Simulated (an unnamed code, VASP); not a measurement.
# CO2: VASP beside the unnamed code

Wanted: the spread between two codes on one cell, functional and k mesh. The cell is taken from a series of runs on this material, whose earlier steps may have relaxed, scaled, displaced or heated it; both programs get it as it stands.

Program: the unnamed code. Level of theory: plane waves, with VASP 6.6.1 beside it; RPBE. Results are calculated unless marked as measured.

## Step 1: The structure

The structure is tetragonal, space group I-42d (No. 122). The conventional cell has a = 4.012 Å, b = 4.012 Å, c = 6.024 Å, α = 90.00°, β = 90.00°, γ = 90.00°. Nearest to C lie 4 O at 1.41 Å. Nearest to O lie 2 C at 1.41 Å. Farther neighbours and most contacts between anions are not listed.

## Step 2: VASP: relaxation of cell and atoms, RPBE

The relaxed volume is the usual yardstick between codes: in a stiff, nearly cubic crystal its relative difference is about their pressure difference at one cell divided by the bulk modulus.

Lines of VASP's logs that name or quote its potential files are left out.

INCAR

```
SYSTEM = CO2
PREC = Accurate
ENCUT = 600
EDIFF = 1E-07
NELM = 120
ISMEAR = 0
SIGMA = 0.01
LREAL = .FALSE.
ALGO = Normal
GGA = RP
NBANDS = 22
LORBIT = 11
LWAVE = .FALSE.
LCHARG = .FALSE.
ISIF = 3
IBRION = 2
NSW = 80
EDIFFG = -0.005
LASPH = .TRUE.
GGA_COMPAT = .FALSE.
NELMIN = 4
EFERMI = MIDGAP
KPAR = 2
```

POSCAR

```
CO2
1.0
   -2.0058830000      2.0058830000      3.0121320000
    2.0058830000     -2.0058830000      3.0121320000
    2.0058830000      2.0058830000     -3.0121320000
C O
2 4
Direct
    0.7500000000      0.2500000000      0.5000000000
    0.0000000000      0.0000000000      0.0000000000
    0.7136722954      0.1250001246      0.0886724201
    0.0363277046      0.6249998754      0.9113275799
    0.3749998754      0.2863277046      0.4113275799
    0.8749998754      0.9636722954      0.5886721708
```

KPOINTS

```
Automatic mesh
0
Gamma
8 8 8
0 0 0
```

PAW data sets: C and O (PBE family, release 64).

On the command line:

```
$ mpirun -np 2 vasp_std
```

Numbers of over 12 decimals in the logs are rounded to 6 here.

Log:

```text
[banner, memory and clock lines left out]
running    2 mpi-ranks, on    1 nodes
 distrk:  each k-point on    1 cores,    2 groups
 distr:  one band on    1 cores,    1 groups

 POSCAR found type information on POSCAR C O
 POSCAR found :  2 types and       6 ions
|                                                                             |
|               ----> ADVICE to this user running VASP <----                  |
|                                                                             |
|     You enforced a specific xc type in the INCAR file but a different       |
|     [... a line on the potential file left out ...]
|     I HOPE YOU KNOW WHAT YOU ARE DOING!                                     |
|                                                                             |

 LDA part: xc-table for (Slater+PW92), standard interpolation
 POSCAR, INCAR and KPOINTS ok, starting setup
 FFT: planning ... GRIDC
 FFT: planning ... GRID_SOFT
 FFT: planning ... GRID
 WAVECAR not read
 entering main loop
       N       E                     dE             d eps       ncg     rms          rms(c)
DAV:   1     0.191265488354E+03    0.19127E+03   -0.20360E+04  2596   0.161E+03
DAV:   2    -0.350698814945E+02   -0.22634E+03   -0.21904E+03  3468   0.339E+02
DAV:   3    -0.438251888847E+02   -0.87553E+01   -0.87117E+01  3304   0.685E+01
DAV:   4    -0.439087325538E+02   -0.83544E-01   -0.83449E-01  3236   0.752E+00
DAV:   5    -0.439100177038E+02   -0.12852E-02   -0.12848E-02  3286   0.913E-01    0.130E+01
DAV:   6    -0.409683302538E+02    0.29417E+01   -0.88798E+00  3166   0.232E+01    0.533E+00
DAV:   7    -0.409859524684E+02   -0.17622E-01   -0.70982E-01  3190   0.637E+00    0.297E+00
DAV:   8    -0.409984225288E+02   -0.12470E-01   -0.82809E-02  2992   0.275E+00    0.511E-01
DAV:   9    -0.409975578393E+02    0.86469E-03   -0.18301E-02  3280   0.110E+00    0.194E-01
DAV:  10    -0.409980920344E+02   -0.53420E-03   -0.22960E-03  3190   0.396E-01    0.727E-02
DAV:  11    -0.409980930541E+02   -0.10198E-05   -0.33505E-04  3262   0.144E-01    0.198E-02
DAV:  12    -0.409981156090E+02   -0.22555E-04   -0.40485E-05  3118   0.535E-02    0.587E-03
DAV:  13    -0.409981162130E+02   -0.60400E-06   -0.38482E-06  3274   0.152E-02    0.355E-03
DAV:  14    -0.409981164941E+02   -0.28105E-06   -0.42668E-07  3256   0.578E-03    0.132E-03
DAV:  15    -0.409981165855E+02   -0.91379E-07   -0.41962E-08  1928   0.162E-03
   1 F= -.40998117E+02 E0= -.40998117E+02  d E =-.409981E+02
[...]
2 F= -.40997864E+02 E0= -.40997864E+02  d E =0.252716E-03
[...]
3 F= -.40998472E+02 E0= -.40998472E+02  d E =-.354983E-03
[...]
4 F= -.40998471E+02 E0= -.40998471E+02  d E =-.354886E-03
[...]
5 F= -.40998487E+02 E0= -.40998487E+02  d E =-.154249E-04
 trial-energy change:   -0.000015  1 .order   -0.000015   -0.000020   -0.000011
 step:   2.1028(harm=  2.1028)  dis= 0.00088  next Energy=   -40.998495 (dE=-0.232E-04)
 bond charge predicted
       N       E                     dE             d eps       ncg     rms          rms(c)
DAV:   1    -0.409985461256E+02   -0.59291E-04   -0.70239E-03  2596   0.650E-01    0.590E-02
DAV:   2    -0.409985005107E+02    0.45615E-04   -0.22385E-04  3244   0.116E-01    0.185E-02
DAV:   3    -0.409984949384E+02    0.55723E-05   -0.14635E-05  3214   0.278E-02    0.710E-03
DAV:   4    -0.409984945036E+02    0.43476E-06   -0.27920E-06  3232   0.132E-02    0.157E-03
DAV:   5    -0.409984947043E+02   -0.20072E-06   -0.18190E-07  2050   0.352E-03    0.867E-04
DAV:   6    -0.409984948828E+02   -0.17851E-06   -0.24964E-08  1448   0.128E-03    0.332E-04
DAV:   7    -0.409984949704E+02   -0.87538E-07   -0.59771E-09  1400   0.739E-04
   6 F= -.40998495E+02 E0= -.40998495E+02  d E =-.234991E-04
 curvature:  -1.05 expect dE=-0.292E-05 dE for cont linesearch -0.393E-08
 trial: gam= 0.11208 g(F)=  0.211E-06 g(S)=  0.256E-05 ort = 0.287E-06 (trialstep = 0.113E+01)
 search vector abs. value=  0.312E-05
 reached required accuracy - stopping structural energy minimisation
```

Parts of OUTCAR (step 2):

```text
ion  position               nearest neighbor table
   1  0.750  0.250  0.500-   3 1.41   4 1.41   6 1.41   5 1.41
   2  0.000  0.000  0.000-   5 1.41   4 1.41   6 1.41   3 1.41
   3  0.714  0.125  0.089-   1 1.41   2 1.41
   4  0.036  0.625  0.911-   1 1.41   2 1.41
   5  0.375  0.286  0.411-   2 1.41   1 1.41
   6  0.875  0.964  0.589-   1 1.41   2 1.41

  LATTYP: Found a body centered tetragonal cell.
 ALAT       =     4.0117660000
 C/A-ratio  =     1.5016488998

 Subroutine GETGRP returns: Found  8 space group operations
 (whereof  4 operations were pure point group operations)

The static configuration has the point symmetry S_4 .
 The point group associated with its full space group is D_2d.

 Found     59 irreducible k-points:

   k-points           NKPTS =     59   k-points in BZ     NKDIM =     59   number of bands    NBANDS=     22

   dimension x,y,z NGX =    36 NGY =   36 NGZ =   36
   dimension x,y,z NGXF=    72 NGYF=   72 NGZF=   72

   ENCUT  =  600.0 eV  44.10 Ry    6.64 a.u.   8.26  8.26  8.26*2*pi/ulx,y,z

   NELECT =      32.0000    total number of electrons

 k-points in reciprocal lattice and weights: Automatic mesh
   0.00000000  0.00000000  0.00000000       0.002
   0.12500000  0.00000000  0.00000000       0.016
   0.25000000  0.00000000  0.00000000       0.016
   0.37500000 -0.00000000  0.00000000       0.016
   0.50000000  0.00000000  0.00000000       0.008
   0.12500000  0.12500000  0.00000000       0.016
   0.25000000  0.12500000  0.00000000       0.031
   0.37500000  0.12500000  0.00000000       0.031
   0.50000000  0.12500000  0.00000000       0.031
[...]
-0.37500000 -0.37500000  0.37500000       0.004
   0.50000000  0.50000000  0.50000000       0.002

 average (electrostatic) potential at core
       1 -55.6500       2 -55.6499       3 -72.9586       4 -72.9586       5 -72.9586
       6 -72.9586

 E-fermi :   5.7605

 k-point     1 :       0.0000    0.0000    0.0000
  band No.  band energies     occupation
    ...
     12       0.8345      2.00000
     13       0.8345      2.00000
     14       1.0596      2.00000
     15       1.0596      2.00000
     16       1.4877      2.00000
     17       9.5884      0.00000
     18      10.6565      0.00000
     19      10.9357      0.00000
     20      10.9357      0.00000
     21      14.0924      0.00000
    ...

 k-point     2 :       0.1250    0.0000    0.0000
  band No.  band energies     occupation
    ...
     12       0.5726      2.00000
     13       0.7796      2.00000
     14       0.9971      2.00000
     15       1.1329      2.00000
     16       1.3894      2.00000
     17       9.6995      0.00000
     18      10.7686      0.00000
     19      10.9728      0.00000
     20      11.1250      0.00000
     21      13.9026      0.00000
    ...

 k-point     3 :       0.2500    0.0000    0.0000
  band No.  band energies     occupation
    ...
     12      -0.2217      2.00000
     13       0.4780      2.00000
     14       1.0799      2.00000
     15       1.2002      2.00000
     16       1.5166      2.00000
     17       9.8712      0.00000
     18      10.8537      0.00000
     19      11.0682      0.00000
     20      11.6733      0.00000
     21      13.7282      0.00000
    ...

  Total       -0.0044685     -0.0044685      0.0167015      0.0000000      0.0000000      0.0000000
  in kB       -0.1475265     -0.1475265      0.5513958      0.0000000      0.0000000      0.0000000
  external PRESSURE =       0.0854476 kB  Pullay stress =       0.0000000 kB

  energy-cutoff  :      600.00
  volume of cell :       48.53
      direct lattice vectors                 reciprocal lattice vectors
    -2.006767646  2.006767646  3.012650267     0.000000000  0.249156897  0.165966825
     2.006767646 -2.006767646  3.012650267     0.249156897  0.000000000  0.165966825
     2.006767646  2.006767646 -3.012650267     0.249156897  0.249156897  0.000000000

 POSITION                                       TOTAL-FORCE (eV/Angst)
 -----------------------------------------------------------------------------------
     -0.00000      2.00677      1.50633         0.000000      0.000000     -0.000000
     -0.00000      0.00000      0.00000         0.000000      0.000000     -0.000000
     -1.00338      1.35713      2.25949         0.000000     -0.001045     -0.000000
      3.01015      0.64964     -0.75316         0.000000      0.001045      0.000000
      0.64964      1.00338      0.75316         0.001045     -0.000000      0.000000
      1.35713      1.00338      3.76581        -0.001045     -0.000000     -0.000000
 -----------------------------------------------------------------------------------
    total drift:                                0.000002      0.001082     -0.000243

  FREE ENERGIE OF THE ION-ELECTRON SYSTEM (eV)
  ---------------------------------------------------
  free  energy   TOTEN  =       -40.9984949704 eV

  energy  without entropy=      -40.9984949704  energy(sigma->0) =      -40.99849497

 reached required accuracy - stopping structural energy minimisation

 total charge
# of ion       s       p       d       tot
------------------------------------------
    1        0.793   1.529   0.000   2.322
    2        0.793   1.529   0.000   2.322
    3        1.568   3.607   0.000   5.175
    4        1.568   3.607   0.000   5.175
    5        1.568   3.607   0.000   5.175
    6        1.568   3.607   0.000   5.175
--------------------------------------------------
tot          7.858  17.484   0.000  25.342

[... 3 further parts left out ...]
```

CONTCAR:

```
CO2
   1.00000000000000
    -2.0067676460532913    2.0067676460532913    3.0126502673504461
     2.0067676460532913   -2.0067676460532913    3.0126502673504461
     2.0067676460532913    2.0067676460532913   -3.0126502673504461
  C               O
     2     4
Direct
     0.7500000000000000    0.2500000000000000    0.5000000000000000
     0.0000000000000000    0.0000000000000000    0.0000000000000000
     0.7131372796607918    0.1250001245999997    0.0881374043607933
     0.0368627203392081    0.6249998754000003    0.9118625956392139
     0.3749998754000003    0.2868627203392081    0.4118625956392137
     0.8749998754000003    0.9631372796607918    0.5881371550607921
```

## Step 3: unnamed code: relaxation of cell and atoms, RPBE

The unnamed code runs on its default PAW (the set named soft_2) files.

The same cell, functional and mesh now go to the unnamed code, which takes its cutoff from its data sets.

input.yaml

```yaml
crystal:
  lattice:
    - [-2.0058828949, 2.0058828949, 3.0121321753]
    - [2.0058828949, -2.0058828949, 3.0121321753]
    - [2.0058828949, 2.0058828949, -3.0121321753]
  atoms:
    - { symbol: C, position: [0.75, 0.25, 0.5] }
    - { symbol: C, position: [0.0, 0.0, 0.0] }
    - { symbol: O, position: [0.7136722067, 0.125, 0.0886722067] }
    - { symbol: O, position: [0.0363277933, 0.625, 0.9113277933] }
    - { symbol: O, position: [0.375, 0.2863277933, 0.4113277933] }
    - { symbol: O, position: [0.875, 0.9636722067, 0.5886722067] }
kpoints:
  mp_grid: { grid: [8, 8, 8] }
hamiltonian:
  xc: rpbe
scf:
  occupations: { method: fixed }
output:
  forces: true
  stress: true
  eigenvalues: true
relax:
  adjacent_minimum: "off"
  f_tol: 0.001
  max_steps: 60
  cell: { stress_tol: 0.01 }
```

On the command line:

```
$ dft run input.yaml --threads 8 --pin off --max-ram 14336MiB --backend cpu --events-out ev --progress --plain --runs-dir out
```

Log:

```text
Engine: dft, x86_64-unknown-linux-gnu
Pseudopotentials: kind: paw
Pseudopotential: C, paw, valence charge 4, recommended cutoff 420 eV (normal), C.paw
Pseudopotential: O, paw, valence charge 6, recommended cutoff 420 eV (normal), O.paw
Functional definition: RPBE
  parameter kappa = 0.804
  parameter beta = 0.066725
  exchange = rpbe_x(kappa = kappa, mu = beta*pi^2/3)
  correlation = pbe_c(beta = beta)
Crystal: 6 atoms, lattice volume = 48.478 Å³
Basis set: ecut = 420 eV, 927 PW (Γ), exchange–correlation on 60×60×60 points (8 copies of the dense FFT grid, shifted against one another)
Bands: 22, of which v1, the nominal top of the filled ones, is band 16 counted from 1 (15 counted from 0)
Symmetry: 8 space group operations
Space group: I-42d (ITA 122), of the structure as read, at distance tolerance 3.6e-5 Å
k-points: 59 of 512 (time reversal used)
Non-local potential: C, projectors of the file, l = 0: 2, l = 1: 2, l = 2: 1
Non-local potential: O, projectors of the file, l = 0: 2, l = 1: 2, l = 2: 1
PAW form: soft (Blöchl's): semilocal exchange-correlation on the pseudo side does not see the compensation charge
PAW frozen core: C, regenerated for the run's functional, and the local potential with it (the file was generated under x = pbe(κ = 0.804, μ = 0.219515), c = pbe(β = 0.066725))
PAW frozen core: O, regenerated for the run's functional, and the local potential with it (the file was generated under x = pbe(κ = 0.804, μ = 0.219515), c = pbe(β = 0.066725))
PAW one-centre angular grid: C, 110 points (default); XC on 64 Gauss nodes
PAW one-centre angular grid: O, 110 points (default); XC on 64 Gauss nodes
Initial density: superposition of atomic densities (neutral atoms: chi_scale 0, normalization atom), corrected by the library's trained network
Initial wavefunctions: pseudopotential atomic-orbital guess
Functional: x = rpbe, c = pbe(β = 0.066725)
SCF iter   1: F=—  HF=-2776.353654 eV  |F-HF|=—  |Δ(HF+E_count)|=         —  Δρ=8.75e-3  dr2=2.25e-2  ethr=1.77e-3  ⟨swp⟩=5.1  Hψ=5023  notcnv=0  defer=234
preconditioner: auto → none  [insulator: Δε(μ)=7.805 eV  Ē_g=18.734 eV  n_scr=14 (ndim 8)  ℏωp=30.2 eV  f_vac=0.053  ε∞_Penn≈3.6]
SCF iter   2: F=—  HF=-2776.353285 eV  |F-HF|=—  |Δ(HF+E_count)|=   3.69e-4  Δρ=4.47e-3  dr2=3.48e-3  ethr=7.02e-5  ⟨swp⟩=2.1  Hψ=2536  notcnv=0  defer=234
SCF iter   3: F=—  HF=-2776.353433 eV  |F-HF|=—  |Δ(HF+E_count)|=   1.48e-4  Δρ=1.98e-3  dr2=5.74e-4  ethr=1.09e-5  ⟨swp⟩=2.0  Hψ=2008  notcnv=0  defer=234
SCF iter   4: F=—  HF=-2776.353978 eV  |F-HF|=—  |Δ(HF+E_count)|=   5.45e-4  Δρ=4.37e-4  dr2=3.00e-5  ethr=1.79e-6  ⟨swp⟩=2.0  Hψ=1772  notcnv=0  defer=232
SCF iter   5: F=—  HF=-2776.354012 eV  |F-HF|=—  |Δ(HF+E_count)|=   3.43e-5  Δρ=5.48e-5  dr2=7.35e-7  ethr=9.38e-8  ⟨swp⟩=2.7  Hψ=2349  notcnv=0  defer=118
SCF iter   6: F=-2776.354014 eV  HF=-2776.354014 eV  |F-HF|=1.52e-8  |Δ(HF+E_count)|=   1.50e-6  Δρ=9.26e-6  dr2=3.01e-8  ethr=3.13e-10  ⟨swp⟩=10.9  Hψ=7229  notcnv=0
SCF 1 converged in 6 iterations: F = -2776.354014 eV  dr2 = 3.01e-8
  greatest PAW one-centre occupation: 0.867 electrons in one spin orbital (limit 2), on the O atom at site 5 (counted from 0), in its partial waves of l = 0
relax step   1: F+E_penalty+E_count = -2776.35401351 eV  Δ(F+E_penalty+E_count) = +0.000e0 eV  max|allowed force component| = 8.119e-5 eV/Å  Δτ_max = 0.0000 Å  P = +0.040 GPa  Ω = 48.478 Å³  (6 SCF iters, dr2 threshold 1.00e-7 eV, accepted)
[...]
relax step   2: F+E_penalty+E_count = -2776.35394562 eV  Δ(F+E_penalty+E_count) = +6.790e-5 eV  max|allowed force component| = 5.261e-5 eV/Å  Δτ_max = 0.0002 Å  P = +0.009 GPa  Ω = 48.490 Å³  energy of the carried Pulay correction = -7.046e-5 eV  (4 SCF iters, dr2 threshold 5.96e-9 eV, accepted)
[...]
relax step   3: F+E_penalty+E_count = -2776.35392634 eV  Δ(F+E_penalty+E_count) = +1.928e-5 eV  max|allowed force component| = 8.969e-5 eV/Å  Δτ_max = 0.0001 Å  P = +0.000 GPa  Ω = 48.494 Å³  energy of the carried Pulay correction = -8.989e-5 eV  (4 SCF iters, dr2 threshold 3.43e-10 eV, accepted)
[...]
relax step   4: F+E_penalty+E_count = -2776.35400608 eV  Δ(F+E_penalty+E_count) = -7.975e-5 eV  max|allowed force component| = 9.191e-5 eV/Å  Δτ_max = 0.0000 Å  P = +0.003 GPa  Ω = 48.494 Å³  stress off target by 5.21e-3 GPa  SCF on the basis re-selected at this cell (its energy is not comparable with the rows above)  (5 SCF iters)
basis re-selected at this cell: Δ(F+E_penalty+E_count) = -7.975e-5 eV, ΔP = +0.003 GPa vs the last step (what re-selecting the basis moved, of the pressure what is left beyond the Pulay correction that the steps carried, after the strain that the cell walked since its last selection, with what the two solves' SCF thresholds leave and, on support functions, any second-order correction that the steps lacked; it is no m [...]
SCF converged after 5 iterations
Free energy (F): -2776.354006 eV
Harris-Foulkes:  -2776.354006 eV  (|F-HF|=2.27e-12)
Internal energy: -2776.354006 eV  (E = F + TS)
E sigma→0 (E₀):  -2776.354006 eV
Fermi energy:    4.706130 eV
--- Per-component energies (eV) ---
  E_band       = -121.579018
  E_kinetic    = 880.685728
  E_local      = -1807.051816  (includes V_loc(G=0)·N_el)
  E_nonlocal   = 239.073738
  E_hartree    = 605.498281
  E_xc         = -389.107713
  E_vxc        = -491.778208  (∫ρ·V_xc dr)
  E_paw        = -838.869116  (= ΣΔE_a)
  E_vpaw       = -153.514932  (= ΣTr[D̂ρ^β])
  E_aug_tail   = 0.009936  (compensation charges beyond the density's cutoff)
  E_ewald      = -1466.479810
  E_core_change = -0.113234  (= ΣΔE_core)
  E_smearing   = -0.000000  (= −TS)
  E_closure    = 0.000000  (closes the sum)
  Σ components = -2776.354006   (vs F -2776.354006, Δ=0.00e0)
--- Forces (eV/Å), atoms counted from 1 ---
  atom   1  C     -0.00000000    -0.00000000    -0.00000000
  atom   2  C     -0.00000000     0.00000000    -0.00000000
  atom   3  O     -0.00000000    -0.00009191    -0.00000000
  atom   4  O      0.00000000     0.00009191    -0.00000000
  atom   5  O      0.00009191     0.00000000    -0.00000000
  atom   6  O     -0.00009191     0.00000000    -0.00000000
  max |Σ_I F_I| component: 1.16e-16 eV/Å
--- Stress (GPa, compression-positive) ---
        0.005208       0.000000       0.000000
       -0.000000       0.005208      -0.000000
        0.000000      -0.000000       0.000065
  P = ⅓ Tr σ = 0.0035 GPa (0.035 kbar)
--- Band table (eV; the first three rows and the last of 59) ---
  k-point 0: bands = [... 12 lower, 3.6005, 3.8287, 3.8287, 4.2632, 12.4342, 13.4917, 13.7703, 13.7703, ... 2 higher]
  k-point 1: bands = [... 12 lower, 3.6961, 3.6968, 3.7603, 4.1567, 12.5010, 13.6135, 13.9397, 13.9849, ... 2 higher]
  k-point 2: bands = [... 12 lower, 3.5450, 3.5758, 4.0203, 4.1538, 12.6505, 13.5492, 14.3694, 14.5490, ... 2 higher]
  k-point 58: bands = [... 12 lower, 1.9124, 1.9124, 4.7061, 4.7061, 13.6082, 13.6082, 15.0143, 15.0143, ... 2 higher]
--- Relaxed structure (3 steps of the walk, 3 accepted, 1 SCFs on fresh bases) ---
  F+E_penalty+E_count = -2776.35400608 eV   max|allowed force component| = 9.191e-5 eV/Å   (the final SCF, on the basis selected at the relaxed cell)
  cell:  # Å, volume = 48.4937 Å³
    - [-2.006269, 2.006269, 3.011946]
    - [2.006269, -2.006269, 3.011946]
    - [2.006269, 2.006269, -3.011946]
  atoms:
    - { symbol: C, position: [0.75, 0.25, 0.5] }
    - { symbol: C, position: [0, 0, 0] }
    - { symbol: O, position: [0.713738, 0.125000, 0.088738] }
    - { symbol: O, position: [0.036262, 0.625000, 0.911262] }
    - { symbol: O, position: [0.375, 0.286262, 0.411262] }
    - { symbol: O, position: [0.875, 0.963738, 0.588738] }
```

Run time: 2.7 s. Hardware: 8 threads of Intel Xeon Platinum 8488C (Sapphire Rapids), shared host; peak memory 0.55 GiB.

## Step 4: Comparison

Known differences besides the potentials themselves: fixed occupations in the unnamed code, narrow Gaussian smearing in VASP; the cutoff is 420 eV in the unnamed code and 600 eV in VASP; the unnamed code makes its cores anew for this functional, VASP keeps those of its PBE data sets; the unnamed code adds a Pulay correction to the stress that steers its cell, VASP none. Total energies have different zeros and are not compared.

The two programs side by side:

```tsv
quantity	unnamed code	VASP	difference
volume (Å³)	48.49	48.53	-0.07 %
edge a after relaxation, in the typed setting (Å)	4.138	4.139	-0.02 %
```

## Step 5: Results

```
difference in volume (relaxation of cell and atoms, RPBE) : -0.073 %
```

The difference in volume is -0.073 % (relaxation of cell and atoms, RPBE), within the 1.2 % picked in this series as the mark of a large difference, as far as the stopping tolerances let one tell. Such differences can come from data sets, numerical settings and the points named under the comparisons, not from the functional's error against experiment.

[Lines on the potential files, build, host, timing and source positions are cut from VASP's logs without a mark.]

[Logs are printed without paths, hosts, clocks, repeated set-up lines and the standing remarks that a program may print on its own settings, such as how far it seeks lower states.]

[Hosts, paths, dates, database ids (printed as entryN), source tags and the programs' standing remarks are cut or masked in the printed files.]

[VASP runs that did not converge can be left out without a line of their own.]
